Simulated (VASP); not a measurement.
# MgH2: structure and properties in VASP, part 2 of 6

Aim: relax MgH2, then compute properties on the relaxed cell. The start is a cell from a database of measured crystal structures.

VASP 6.6.1; AM05; plane waves and PAW (Mg, H).

So far, gap on the k-mesh (eV): step 2 (full relaxation (AM05)) 3.74.

## (3) Second relaxation

A relaxation keeps the plane waves of the cell it began with, so it is repeated from the new cell, on a basis made for it.

Input file INCAR:

```
SYSTEM = MgH2
PREC = Accurate
ENCUT = 400
EDIFF = 1E-06
NELM = 100
ISMEAR = 0
SIGMA = 0.05
LREAL = .FALSE.
ALGO = Normal
GGA = AM
NBANDS = 10
LORBIT = 11
LWAVE = .FALSE.
LCHARG = .FALSE.
KPAR = 4
IBRION = 2
NSW = 60
ISIF = 3
EDIFFG = -0.01
```

Input file POSCAR:

```
MgH2
1.0
    4.4816113774      0.0000000000      0.0000000000
    0.0000000000      4.4816113774      0.0000000000
    0.0000000000      0.0000000000      3.0069633913
Mg H
2 4
Direct
    0.0000000000      0.0000000000      0.0000000000
    0.5000000000      0.5000000000      0.5000000000
    0.3044375503      0.3044375503      0.0000000000
    0.1955624497      0.8044375503      0.5000000000
    0.6955624497      0.6955624497      0.0000000000
    0.8044375503      0.1955624497      0.5000000000
```

Input file KPOINTS:

```
Automatic mesh
0
Gamma
5 5 7
0 0 0
```

PAW data sets: Mg and H (PBE family, release 64).

The run is started by

```bash
mpirun -np 4 vasp_std
```

Output:

```text
[banner, memory and clock lines left out]
running    4 mpi-ranks, on    1 nodes
 distrk:  each k-point on    1 cores,    4 groups
 distr:  one band on    1 cores,    1 groups

 POSCAR found type information on POSCAR MgH
 POSCAR found :  2 types and       6 ions
 [... a notice as in an earlier step ...]

 LDA part: xc-table for (Slater+PW92), standard interpolation
 POSCAR, INCAR and KPOINTS ok, starting setup
 FFT: planning ... GRIDC
 FFT: planning ... GRID_SOFT
 FFT: planning ... GRID
 WAVECAR not read
 entering main loop
       N       E                     dE             d eps       ncg     rms          rms(c)
DAV:   1    -0.197362880411E+01   -0.19736E+01   -0.28214E+03   496   0.492E+02
DAV:   2    -0.176180597192E+02   -0.15644E+02   -0.14455E+02   592   0.718E+01
DAV:   3    -0.183042302404E+02   -0.68617E+00   -0.68557E+00   600   0.165E+01
DAV:   4    -0.183068752264E+02   -0.26450E-02   -0.26449E-02   594   0.111E+00
DAV:   5    -0.183068994024E+02   -0.24176E-04   -0.24176E-04   588   0.104E-01    0.601E+00
DAV:   6    -0.175113204243E+02    0.79558E+00   -0.55057E-01   526   0.376E+00    0.313E+00
DAV:   7    -0.172367463391E+02    0.27457E+00   -0.74441E-01   520   0.474E+00    0.468E-01
DAV:   8    -0.172440755729E+02   -0.73292E-02   -0.17653E-02   522   0.871E-01    0.666E-02
DAV:   9    -0.172440418602E+02    0.33713E-04   -0.35231E-04   636   0.122E-01    0.199E-02
DAV:  10    -0.172440769534E+02   -0.35093E-04   -0.62975E-05   518   0.545E-02    0.102E-02
DAV:  11    -0.172440750174E+02    0.19360E-05   -0.55623E-06   550   0.111E-02    0.184E-03
DAV:  12    -0.172440750276E+02   -0.10151E-07   -0.21789E-07   296   0.335E-03
   1 F= -.17244075E+02 E0= -.17244075E+02  d E =-.172441E+02
 curvature:   0.00 expect dE= 0.000E+00 dE for cont linesearch  0.000E+00
 trial: gam= 0.00000 g(F)=  0.278E-06 g(S)=  0.366E-05 ort = 0.000E+00 (trialstep = 0.100E+01)
 search vector abs. value=  0.394E-05
 reached required accuracy - stopping structural energy minimisation
```

Run time: 3.4 s. Hardware: 4 MPI ranks of Intel Xeon Platinum 8559C (Emerald Rapids), shared host; peak memory 0.52 GiB; 10 s of CPU time.

Parts of OUTCAR (step 3):

```text
  LATTYP: Found a simple tetragonal cell.
 ALAT       =     4.4816113774
 C/A-ratio  =     0.6709558545

 Found     24 irreducible k-points:

   ENCUT  =  400.0 eV  29.40 Ry    5.42 a.u.   7.31  7.31  4.90*2*pi/ulx,y,z

   NELECT =       8.0000    total number of electrons

 E-fermi :  -0.1641

 k-point     1 :       0.0000    0.0000    0.0000
  band No.  band energies     occupation
      1      -7.0227      2.00000
      2      -1.8967      2.00000
      3      -1.8967      2.00000
      4      -0.8459      2.00000
      5       4.0741      0.00000
      6       4.5701      0.00000
      7       8.6881      0.00000
      8       8.6881      0.00000
      9      10.4343      0.00000
    ...

 k-point     2 :       0.2000    0.0000    0.0000
  band No.  band energies     occupation
      1      -6.7527      2.00000
      2      -3.0866      2.00000
      3      -1.7149      2.00000
      4      -0.4399      2.00000
      5       4.1878      0.00000
      6       5.3459      0.00000
      7       7.0909      0.00000
      8       9.3446      0.00000
      9      10.9530      0.00000
    ...

  Total       -0.0148782     -0.0148782     -0.0034842      0.0000000      0.0000000      0.0000000
  in kB       -0.3946973     -0.3946973     -0.0924307      0.0000000      0.0000000      0.0000000
  external PRESSURE =      -0.2939417 kB  Pullay stress =       0.0000000 kB

  energy-cutoff  :      400.00
  volume of cell :       60.39
      direct lattice vectors                 reciprocal lattice vectors
     4.481611377  0.000000000  0.000000000     0.223134028  0.000000000  0.000000000
     0.000000000  4.481611377  0.000000000     0.000000000  0.223134028  0.000000000
     0.000000000  0.000000000  3.006963391     0.000000000  0.000000000  0.332561415

 POSITION                                       TOTAL-FORCE (eV/Angst)
 -----------------------------------------------------------------------------------
      0.00000      0.00000      0.00000         0.000000      0.000000      0.000000
      2.24081      2.24081      1.50348         0.000000      0.000000      0.000000
      1.36437      1.36437      0.00000         0.000848      0.000848      0.000000
      0.87643      3.60518      1.50348        -0.000848      0.000848      0.000000
      3.11724      3.11724      0.00000        -0.000848     -0.000848      0.000000
      3.60518      0.87643      1.50348         0.000848     -0.000848      0.000000
 -----------------------------------------------------------------------------------
    total drift:                               -0.000000     -0.000000      0.000000

  FREE ENERGIE OF THE ION-ELECTRON SYSTEM (eV)
  ---------------------------------------------------
  free  energy   TOTEN  =       -17.2440750276 eV

  energy  without entropy=      -17.2440750276  energy(sigma->0) =      -17.24407503

[... 7 parts as in an earlier step ...]

[... 6 further parts left out ...]
```

CONTCAR:

```
MgH2
   1.00000000000000
     4.4816113774000002    0.0000000000000000    0.0000000000000000
     0.0000000000000000    4.4816113774000002    0.0000000000000000
     0.0000000000000000    0.0000000000000000    3.0069633912999998
  Mg              H
     2     4
Direct
     0.0000000000000000    0.0000000000000000    0.0000000000000000
     0.5000000000000000    0.5000000000000000    0.5000000000000000
     0.3044375503000012    0.3044375503000012    0.0000000000000000
     0.1955624496999988    0.8044375503000012    0.5000000000000000
     0.6955624496999988    0.6955624496999988    0.0000000000000000
     0.8044375503000012    0.1955624496999988    0.5000000000000000
```

Little changed from the start: no atom moved by 0.005 Å and no cell edge by 0.1 %.

This step gave:

| Property | Result |
| --- | --- |
| free energy (TOTEN) | -17.24 eV |
| Fermi energy | -0.1641 eV |
| pressure | -0.02939 GPa |
| SCF cycles over all ionic steps | 12 |

It ends with a largest force of 0.001 eV/Å and a pressure of -0.03 GPa. The volume moved by under 0.01 %: the run met its threshold at the first step.

## (4) Density, ELF and potential (AM05)

The relaxed cell gets a fresh self-consistent run, on a basis set for its own volume, to fix the density and to check the remaining stress.

INCAR: that of step 3 with these lines changed.

```diff
@@ -13,7 +13,5 @@
 LWAVE = .FALSE.
-LCHARG = .FALSE.
-KPAR = 4
-IBRION = 2
-NSW = 60
-ISIF = 3
-EDIFFG = -0.01
+LCHARG = .TRUE.
+ISIF = 2
+LELF = .TRUE.
+LVHAR = .TRUE.
```

POSCAR is that of step 3.

KPOINTS is that of step 3.

The run is started by

```bash
mpirun -np 4 vasp_std
```

Output:

```text
[banner, memory and clock lines left out]
running    4 mpi-ranks, on    1 nodes
 distrk:  each k-point on    4 cores,    1 groups
 distr:  one band on    1 cores,    4 groups

 POSCAR found type information on POSCAR MgH
 POSCAR found :  2 types and       6 ions
 [... a notice as in an earlier step ...]

 LDA part: xc-table for (Slater+PW92), standard interpolation
|                                                                             |
|           W    W    AA    RRRRR   N    N  II  N    N   GGGG   !!!           |
|           W    W   A  A   R    R  NN   N  II  NN   N  G    G  !!!           |
|           W    W  A    A  R    R  N N  N  II  N N  N  G       !!!           |
|           W WW W  AAAAAA  RRRRR   N  N N  II  N  N N  G  GGG   !            |
|           WW  WW  A    A  R   R   N   NN  II  N   NN  G    G                |
|           W    W  A    A  R    R  N    N  II  N    N   GGGG   !!!           |
|                                                                             |
|     The number of bands has been changed from the values supplied in        |
|     The orbitals not found in the WAVECAR file will be initialized with     |
|     random numbers, which is usually adequate. For correlated               |
|     calculations, however, you should redo the groundstate calculation.     |
|     I found NBANDS = 10. Now, NBANDS = 12.                                  |
|                                                                             |

 POSCAR, INCAR and KPOINTS ok, starting setup
 FFT: planning ... GRIDC
 FFT: planning ... GRID_SOFT
 FFT: planning ... GRID
 WAVECAR not read
 entering main loop
       N       E                     dE             d eps       ncg     rms          rms(c)
DAV:   1    -0.250605468909E+01   -0.25061E+01   -0.24925E+03   584   0.394E+02
DAV:   2    -0.176077954336E+02   -0.15102E+02   -0.14722E+02   704   0.676E+01
DAV:   3    -0.183042091250E+02   -0.69641E+00   -0.69546E+00   720   0.141E+01
DAV:   4    -0.183068707692E+02   -0.26616E-02   -0.26616E-02   648   0.101E+00
DAV:   5    -0.183068992689E+02   -0.28500E-04   -0.28500E-04   716   0.106E-01    0.601E+00
DAV:   6    -0.175111924017E+02    0.79571E+00   -0.51202E-01   632   0.313E+00    0.313E+00
DAV:   7    -0.172366253951E+02    0.27457E+00   -0.70550E-01   652   0.398E+00    0.470E-01
DAV:   8    -0.172441170865E+02   -0.74917E-02   -0.18668E-02   628   0.764E-01    0.740E-02
DAV:   9    -0.172440394480E+02    0.77639E-04   -0.36465E-04   724   0.103E-01    0.205E-02
DAV:  10    -0.172440773464E+02   -0.37898E-04   -0.73652E-05   632   0.489E-02    0.109E-02
DAV:  11    -0.172440750050E+02    0.23414E-05   -0.58291E-06   692   0.988E-03    0.177E-03
DAV:  12    -0.172440750321E+02   -0.27056E-07   -0.21450E-07   356   0.294E-03
   1 F= -.17244075E+02 E0= -.17244075E+02  d E =-.574150E-16
```

Run time: 3.2 s. Hardware: 4 MPI ranks; peak memory 0.41 GiB; 9.5 s of CPU time.

Parts of OUTCAR (step 4):

```text
 Found     24 irreducible k-points:

   k-points           NKPTS =     24   k-points in BZ     NKDIM =     24   number of bands    NBANDS=     12

   NELECT =       8.0000    total number of electrons

 E-fermi :  -0.1655

 k-point     1 :       0.0000    0.0000    0.0000
  band No.  band energies     occupation
      1      -7.0228      2.00000
      2      -1.8968      2.00000
      3      -1.8968      2.00000
      4      -0.8459      2.00000
      5       4.0741      0.00000
      6       4.5701      0.00000
      7       8.6881      0.00000
      8       8.6881      0.00000
      9      10.4343      0.00000
    ...

 k-point     2 :       0.2000    0.0000    0.0000
  band No.  band energies     occupation
      1      -6.7527      2.00000
      2      -3.0866      2.00000
      3      -1.7150      2.00000
      4      -0.4399      2.00000
      5       4.1878      0.00000
      6       5.3458      0.00000
      7       7.0909      0.00000
      8       9.3445      0.00000
      9      10.9530      0.00000
    ...

  Total       -0.0147940     -0.0147940     -0.0034073      0.0000000      0.0000000      0.0000000
  in kB       -0.3924649     -0.3924649     -0.0903917      0.0000000      0.0000000      0.0000000
  external PRESSURE =      -0.2917738 kB  Pullay stress =       0.0000000 kB

 POSITION                                       TOTAL-FORCE (eV/Angst)
 -----------------------------------------------------------------------------------
      0.00000      0.00000      0.00000         0.000000     -0.000000     -0.000000
      2.24081      2.24081      1.50348         0.000000     -0.000000     -0.000000
      1.36437      1.36437      0.00000         0.000849      0.000849      0.000000
      0.87643      3.60518      1.50348        -0.000849      0.000849     -0.000000
      3.11724      3.11724      0.00000        -0.000849     -0.000849     -0.000000
      3.60518      0.87643      1.50348         0.000849     -0.000849     -0.000000
 -----------------------------------------------------------------------------------
    total drift:                               -0.000000     -0.000000      0.000000

  FREE ENERGIE OF THE ION-ELECTRON SYSTEM (eV)
  ---------------------------------------------------
  free  energy   TOTEN  =       -17.2440750321 eV

  energy  without entropy=      -17.2440750321  energy(sigma->0) =      -17.24407503

[... 9 parts as in an earlier step ...]

[... 5 further parts left out ...]
```

This step gave:

| Quantity | Value |
| --- | --- |
| electronic steps | 12 |
| bands | 12 |
| Fermi energy | -0.1655 eV |
| pressure | -0.02918 GPa |

Valence electrons inside each PAW sphere by angular momentum. Sphere charges, by row:

```tsv
atom	s (e)	p (e)	d (e)	tot (e)
Mg1	0.153	0.154	0.041	0.348
Mg2	0.153	0.154	0.041	0.348
H3	0.561	0.002	0	0.564
H4	0.561	0.002	0	0.564
H5	0.561	0.002	0	0.564
H6	0.561	0.002	0	0.564
```

Valence density in the ab plane at fractional z = 0.000, with atoms of Mg and H within 0.2 Å of it. It is the smooth field of the valence electrons, not physical close to the nuclei.

Ten steps, logarithmic in the rise over the least value, from '_' (0.0 e/Å³) to '@' (1.4 e/Å³), each cell a mean:
```
____..::....__..::------::__
....::::......::==++++++==::
::::::::::..::==**####**++--
::::::::::::--++##@@@@##++--
......::::::==++##@@@@##++--
____..::----==++**####**==::
__..::====++====++++++==::..
..::==******++======--::..__
::--++%%@@%%**++--::::......
::==**%%@@@@**==--::::::....
::==**%%%%%%**==::::::::::::
..--++****++==::....::::::..
__::--====--::..__..::::..__
____..::::::..____..::::..__
```
Columns run along a (4.5 Å), rows up along b (4.5 Å). Atoms in or near the plane, at fractional coordinates: Mg at (0.00, 0.00), H at (0.30, 0.30), H at (0.70, 0.70).

ELF in the ab plane at fractional z = 0.000, with atoms of Mg and H within 0.2 Å of it. It is the smooth field of the valence electrons, not physical close to the nuclei.

Ten even steps from '0' (0.01 × 1e-1) to '9' (9.99 × 1e-1), each cell a mean:
```
00000000244320
00000003799872
00000027999983
00000038999994
00000138999994
00011126999972
01366533688730
03799973233200
16999995110000
17999996100000
16999996100000
05999973000000
01567631000000
00011100000000
```
Columns run along a (4.5 Å), rows up along b (4.5 Å). Atoms in or near the plane, at fractional coordinates: Mg at (0.00, 0.00), H at (0.30, 0.30), H at (0.70, 0.70).

Electrostatic potential energy in the ab plane at fractional z = 0.000, with atoms of Mg and H within 0.2 Å of it. With pseudopotentials it is smooth inside the atoms' cores, unlike the true potential.

Ten even steps from '_' (-21 eV) to '@' (5 eV), each cell a mean:
```
____--**%%@@@@@@@@@@%%++..__
..::++##%%@@@@@@@@@@%%**==..
++++##%%@@@@@@@@@@##**##**++
%%%%%%@@@@@@@@@@##::..**%%%%
@@@@@@@@@@@@@@%%##::::##@@@@
@@@@@@@@@@@@%%%%%%####@@@@@@
@@@@@@@@@@%%%%%%%%%%@@@@@@@@
@@@@@@@@%%%%%%%%%%@@@@@@@@@@
@@@@@@**--++%%%%@@@@@@@@@@@@
%%%%%%==__--%%@@@@@@@@@@%%%%
**####**==**@@@@@@@@@@%%##**
::--**##%%@@@@@@@@@@%%##++--
____--##%%@@@@@@@@@@%%++::__
____::**%%@@@@@@@@@@%%++..__
```
Columns run along a (4.5 Å; values clipped at the 3rd and 97th percentile), rows up along b (4.5 Å). Atoms in or near the plane, at fractional coordinates: Mg at (0.00, 0.00), H at (0.30, 0.30), H at (0.70, 0.70).

In this run the pressure is -0.03 GPa, small enough to go on.

[end of part 2 of 6]

[Lines on the potential files, build, host, timing and source positions are cut from VASP's logs without a mark.]

[Logs are printed without paths, hosts, clocks, repeated set-up lines and the standing remarks that a program may print on its own settings, such as how far it seeks lower states.]

[Hosts, paths, dates, database ids (printed as entryN), source tags and the programs' standing remarks are cut or masked in the printed files.]

[A measured line is paired with the nearest computed mode of its activity, which favours agreement.]

[In band tables of VASP the shares of atoms and orbitals are scaled to a sum of 1 inside the atoms' spheres.]
